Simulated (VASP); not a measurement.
# YSe (I4/mmm) in VASP: single point with r2SCAN

Aim: the single point of YSe with r2SCAN.

Program: VASP 6.6.1. These are calculated values, not measurements. Logs are shortened: lines on timing, memory, paths and dates and some standing lists are left out, and cuts for length are marked.

## (1) The cell of the first run

It takes space group I4/mmm (No. 139, tetragonal). Conventional cell: a = 4.188 Å, b = 4.188 Å, c = 5.836 Å, α = 90.00°, β = 90.00°, γ = 90.00°. Y (site symmetry 4/mmm) has 6 Se at 2.92 to 2.96 Å within 3.8 Å. Within 3.8 Å of Se (site symmetry 4/mmm) lie 6 Y at 2.92 to 2.96 Å.

## (2) Single point, r2SCAN (strain +0.030 along x and y, +0.015 along z)

POSCAR

```
YSe
1.0
    0.0000000000      2.9612500000      2.9181250000
    2.9612500000      0.0000000000      2.9181250000
    2.9612500000      2.9612500000      0.0000000000
Y Se
1 1
Direct
    0.0000000000      0.0000000000      0.0000000000
    0.5000000000      0.5000000000      0.5000000000
```

INCAR.step1

```
PREC = Accurate ; ENCUT = 520
ISMEAR = 0 ; SIGMA = 0.15
LREAL = F ; LASPH = T
NELM = 80 ; NBANDS = 16
GGA = PE ; ALGO = Normal
EDIFF = 1E-4 ; LWAVE = T
LCHARG = F
```

INCAR.step2

```
PREC = Accurate ; ENCUT = 520
EDIFF = 1E-6 ; ISMEAR = 0
SIGMA = 0.15 ; LREAL = F
LASPH = T ; NELM = 80
ALGO = Normal ; ISIF = 2
LWAVE = F ; LCHARG = F
METAGGA = R2SCAN ; LMIXTAU = T
NBANDS = 16 ; ISTART = 1
```

KPOINTS

```
regular mesh
0
Gamma
  14 14 14
```

Potentials or basis: VASP PAW PBE potentials, release 64 (Y_sv, Se).

On the command line:

```sh
cat potpaw_PBE.64/Y_sv/POTCAR potpaw_PBE.64/Se/POTCAR > POTCAR
cp INCAR.step1 INCAR
mpirun -np 1 vasp_std > vasp.out
cp INCAR.step2 INCAR
mpirun -np 1 vasp_std > vasp.out
```

OUTCAR:

```text
PREC = Accurate
   ENCUT = 520
   EDIFF = 1E-6
   ISMEAR = 0
   LREAL = F
   LASPH = T
   NELM = 80
   ISIF = 2
   METAGGA = R2SCAN
   ISTART = 1

 ion  position               nearest neighbor table
   1  0.000  0.000  0.000-   2 2.92   2 2.92   2 2.96   2 2.96   2 2.96   2 2.96
   2  0.500  0.500  0.500-   1 2.92   1 2.92   1 2.96   1 2.96   1 2.96   1 2.96

  LATTYP: Found a body centered tetragonal cell.
 ALAT       =     4.1878399116
 C/A-ratio  =     1.3936182192

  Lattice vectors:

 A1 = (   0.0000000000,  -2.9612500000,  -2.9181250000)
 A2 = (   0.0000000000,   2.9612500000,  -2.9181250000)
 A3 = (   2.9612500000,   0.0000000000,   2.9181250000)

Analysis of symmetry for initial positions (statically):
=====================================================================
 Subroutine PRICEL returns:
 Original cell was already a primitive cell.

 Routine SETGRP: Setting up the symmetry group for a
 body centered tetragonal supercell.

 Subroutine GETGRP returns: Found 16 space group operations
 (whereof 16 operations were pure point group operations)
 out of a pool of 16 trial point group operations.

The static configuration has the point symmetry D_4h.

Analysis of symmetry for dynamics (positions and initial velocities):
=====================================================================
 Subroutine PRICEL returns:
 Original cell was already a primitive cell.

 Routine SETGRP: Setting up the symmetry group for a
 body centered tetragonal supercell.

 Subroutine GETGRP returns: Found 16 space group operations
 (whereof 16 operations were pure point group operations)
 out of a pool of 16 trial point group operations.

The dynamic configuration has the point symmetry D_4h.

 Subroutine INISYM returns: Found 16 space group operations
 (whereof 16 operations are pure point group operations),
 and found     1 'primitive' translations

----------------------------------------------------------------------------------------

                                     Primitive cell

  volume of cell :      51.1781

  direct lattice vectors                    reciprocal lattice vectors
     0.000000000  2.961250000  2.918125000    -0.168847615  0.168847615  0.171342900
     2.961250000  0.000000000  2.918125000     0.168847615 -0.168847615  0.171342900
     2.961250000  2.961250000  0.000000000     0.168847615  0.168847615 -0.171342900

  length of vectors
     4.157457766  4.157457766  4.187839912     0.293900363  0.293900363  0.293900363

  position of ions in fractional coordinates (direct lattice)
     0.000000000  0.000000000  0.000000000
     0.500000000  0.500000000  0.500000000

  ion indices of the primitive-cell ions
   primitive index   ion index
                 1           1
                 2           2

----------------------------------------------------------------------------------------

 KPOINTS: regular mesh

Automatic generation of k-mesh.
 Grid dimensions read from file:
 generate k-points for:   14   14   14

 Generating k-lattice:

  Cartesian coordinates                     Fractional coordinates (reciprocal lattice)
    -0.012060544  0.012060544  0.012238779     0.071428571  0.000000000  0.000000000
     0.012060544 -0.012060544  0.012238779     0.000000000  0.071428571  0.000000000
     0.012060544  0.012060544 -0.012238779     0.000000000  0.000000000  0.071428571

  Length of vectors
     0.020992883  0.020992883  0.020992883

  Shift w.r.t. Gamma in fractional coordinates (k-lattice)
     0.000000000  0.000000000  0.000000000

 Subroutine IBZKPT returns following result:
 ===========================================

 Found    244 irreducible k-points:

 Following reciprocal coordinates:
            Coordinates               Weight
  0.000000  0.000000  0.000000      1.000000
  0.071429  0.000000  0.000000      8.000000
  0.142857 -0.000000  0.000000      8.000000
  0.214286  0.000000  0.000000      8.000000
  0.285714  0.000000  0.000000      8.000000
  0.357143 -0.000000  0.000000      8.000000
[... 16 lines left out ...]
  0.214286  0.142857  0.000000      8.000000
  0.285714  0.142857  0.000000      8.000000
 [... further k-points ...]
   k-points           NKPTS =    244   k-points in BZ     NKDIM =    244   number of bands    NBANDS=     16
   number of dos      NEDOS =    301   number of ions     NIONS =      2
   total plane-waves  NPLWV =  32768
   dimension x,y,z NGX =    32 NGY =   32 NGZ =   32
   dimension x,y,z NGXF=    64 NGYF=   64 NGZF=   64
   ions per type =               1   1
   NGX,Y,Z   is equivalent  to a cutoff of  12.80, 12.80, 12.70 a.u.
   NGXF,Y,Z  is equivalent  to a cutoff of  25.59, 25.59, 25.41 a.u.
 SYSTEM =  unknown system
   PREC   = accura    normal or accurate (medium, high low for compatibility)
   ISTART =      1    job   : 0-new  1-cont  2-samecut
   ICHARG =      0    charge: 1-file 2-atom 10-const
   ISPIN  =      1    spin polarized calculation?
   LNONCOLLINEAR =      F non collinear calculations
   LSORBIT =      F    spin-orbit coupling
   LASPH  =      T    aspherical Exc in radial PAW
   ENCUT  =  520.0 eV  38.22 Ry    6.18 a.u.   7.73  7.73  7.79*2*pi/ulx,y,z
   NELM   =     80;   NELMIN=  2; NELMDL=  0     # of ELM steps
   EDIFF  = 0.1E-05   stopping-criterion for ELM
   LREAL  =      F    real-space projection
   EDIFFG = 0.1E-04   stopping-criterion for IOM
   NSW    =      0    number of steps for IOM
   IBRION =     -1    ionic relax: 0-MD 1-quasi-New 2-CG
   NFREE  =      0    steps in history (QN), initial steepest desc. (CG)
   ISIF   =      2    stress and relaxation
   ISYM   =      2    0-nonsym 1-usesym 2-fastsym
   POTIM  = 0.5000    time-step for ionic-motion
   TEBEG  =    0.0;   TEEND  =   0.0 temperature during run
   PSTRESS=    0.0 pullay stress
   NELECT =      17.0000    total number of electrons
   NUPDOWN=      -1.0000    fix difference up-down
   EMIN   =  10.00;   EMAX   =-10.00  energy-range for DOS
   EFERMI =   0.00;   METHOD = LEGACY
   ISMEAR =     0;   SIGMA  =   0.15  broadening in eV -4-tet -1-fermi 0-gaus
   EFERMI_NEDOS =   21; number of points for ismear=-14 and -15
   IALGO  =     38    algorithm
   IMIX   =      4    mixing-type and parameters
     AMIX     =   0.40;   BMIX     =  1.00
     AMIX_MAG =   1.60;   BMIX_MAG =  1.00
  volume/ion in A,a.u.               =      25.59       172.68
  Fermi-wavevector in a.u.,A,eV,Ry     =   1.133783  2.142538 17.489786  1.285463
  Thomas-Fermi vector in A             =   2.270486
   LORBIT       =      0    0 simple, 1 ext, 2 COOP (PROOUT), +10 PAW based schemes
   METAGGA = R2SCAN    functional components
   LHFCALC =     F    Hartree Fock is set to
   AEXX    =    0.0000 exact exchange contribution
   IVDW    =     0    specifies the selected vdW correction
   LEPSILON=     F    determine dielectric tensor
   LRPA    =     F    only Hartree local field effects (RPA)
 non-spin polarized calculation
 Gauss-broadening in eV      SIGMA  =   0.15
  energy-cutoff  :      520.00
  volume of cell :       51.18
 maximum number of plane-waves:      1395
   NGX = 15   NGY = 15   NGZ = 15

 number of electron      16.9999999 magnetization

 Free energy of the ion-electron system (eV)
  ---------------------------------------------------
  ext. energy  EPLUGINS =         0.00000000
  ---------------------------------------------------
  free energy    TOTEN  =       -38.57366325 eV

  energy without entropy =      -38.56054454  energy(sigma->0) =      -38.56710389

 E-fermi :   5.7107     XC(G=0): -10.3071

 val. band max:        5.7086015582   @ k =  -0.0714   0.0000   0.0714
 cond. band min:       5.7247204052   @ k =   0.0714   0.0000   0.0714
 fundamental gap:      0.0161188469
 Fermi energy:         5.7106828337

 k-point     1 :       0.0000    0.0000    0.0000
  band No.  band energies     occupation
      1     -39.9995      2.00000
      2     -19.2921      2.00000
      3     -19.2921      2.00000
      4     -19.2874      2.00000
      5     -10.0783      2.00000
      6       2.1463      2.00000
[... 8 lines left out ...]
     15      12.1391      0.00000
     16      16.8713      0.00000

 k-point     2 :       0.0714    0.0000    0.0000
  band No.  band energies     occupation
      1     -39.9990      2.00000
      2     -19.3011      2.00000
      3     -19.2928      2.00000
      4     -19.2892      2.00000
      5     -10.0394      2.00000
      6       1.8495      2.00000
[... 8 lines left out ...]
     15      12.3227      0.00000
     16      16.3465      0.00000

 k-point     3 :       0.1429   -0.0000    0.0000
  band No.  band energies     occupation
      1     -39.9975      2.00000
      2     -19.3294      2.00000
      3     -19.2949      2.00000
      4     -19.2909      2.00000
      5      -9.9286      2.00000
      6       1.1712      2.00000
[... 8 lines left out ...]
     15      12.7590      0.00000
     16      15.3713      0.00000

 k-point     4 :       0.2143    0.0000    0.0000
  band No.  band energies     occupation
      1     -39.9953      2.00000
      2     -19.3701      2.00000
      3     -19.2980      2.00000
      4     -19.2931      2.00000
      5      -9.7634      2.00000
      6       0.4100      2.00000
[... 8 lines left out ...]
     15      12.9089      0.00000
     16      14.7714      0.00000
[... 324 lines left out ...]
 k-point    22 :       0.1429    0.1429    0.0000
  band No.  band energies     occupation
      1     -39.9967      2.00000
      2     -19.3241      2.00000
      3     -19.3033      2.00000
      4     -19.3033      2.00000
      5      -9.8840      2.00000
      6       0.7654      2.00000
[... 8 lines left out ...]
     15      13.0455      0.00000
     16      15.1937      0.00000

 k-point    23 :       0.2143    0.1429    0.0000
  band No.  band energies     occupation
      1     -39.9951      2.00000
      2     -19.3508      2.00000
      3     -19.3086      2.00000
      4     -19.3048      2.00000
      5      -9.7767      2.00000
      6       0.3184      2.00000
[... 8 lines left out ...]
     15      13.3750      0.00000
     16      14.2615      0.00000

 k-point    24 :       0.2857    0.1429    0.0000
  band No.  band energies     occupation
      1     -39.9930      2.00000
      2     -19.3875      2.00000
      3     -19.3132      2.00000
      4     -19.3060      2.00000
      5      -9.6343      2.00000
      6      -0.1232      2.00000
[... 8 lines left out ...]
     15      12.8650      0.00000
     16      13.7844      0.00000

 [... further k-points ...]
[... 5 lines left out ...]
  --------------------------------------------------------------------------------------
  -------------------------------------------------------------------------------------
  Total       -1.7923954     -1.7923954     -1.1639428      0.0000000      0.0000000     -0.0000000
  in kB      -56.1125962    -56.1125962    -36.4383068      0.0000000      0.0000000     -0.0000000
  external PRESSURE =     -49.5544998 kB  Pullay stress =       0.0000000 kB

 VOLUME and BASIS-vectors are now :
 -----------------------------------------------------------------------------
  energy-cutoff  :      520.00
  volume of cell :       51.18
      direct lattice vectors                 reciprocal lattice vectors
     0.000000000  2.961250000  2.918125000    -0.168847615  0.168847615  0.171342900
     2.961250000  0.000000000  2.918125000     0.168847615 -0.168847615  0.171342900
     2.961250000  2.961250000  0.000000000     0.168847615  0.168847615 -0.171342900

 POSITION                                       TOTAL-FORCE (eV/Angst)
 -----------------------------------------------------------------------------------
      0.00000      0.00000      0.00000        -0.000000      0.000000     -0.000000
      2.96125      2.96125      2.91812         0.000000     -0.000000      0.000000
 -----------------------------------------------------------------------------------
    total drift:                                0.000000     -0.000000     -0.000000

  FREE ENERGIE OF THE ION-ELECTRON SYSTEM (eV)
  ---------------------------------------------------
  free  energy   TOTEN  =       -38.5736632473 eV

  energy  without entropy=      -38.5605445377  energy(sigma->0) =      -38.56710389
```

Wall time 7.1 min (1 thread of Intel Xeon Platinum 8375C at 2.90GHz (Ice Lake), shared host); peak memory 0.38 GiB.

What came out:

```
Free energy            : -38.5737 eV
Pressure               : -5.0 GPa
Band gap on the k mesh : zero (an odd number of electrons rules out a gap without spin polarisation)
```

Stress tensor (GPa, compression positive):
```
-5.61  0.00  0.00
 0.00 -5.61  0.00
 0.00  0.00 -3.64
```

Levels at points of the mesh, in eV from the Fermi level:
```
           k point  band 7  band 8  band 9  band 10  band 11  band 12
(0.00, 0.00, 0.00)   -3.56   -3.54   -0.22    -0.22    -0.10     0.42
(0.50, 0.00, 0.00)   -5.17   -5.16    1.65     2.08     2.13     2.16
(0.50, 0.50, 0.00)   -4.43   -4.43   -1.98     1.57     2.27     2.87
(0.50, 0.00, 0.50)   -4.38   -4.37   -1.98     1.52     2.31     2.84
```

Caveat: the cell differs from its parent crystal (strain +0.030 along x and y, +0.015 along z); the cell stands under tension; the PAW data sets were made with another functional, which shifts forces and pressure a little.
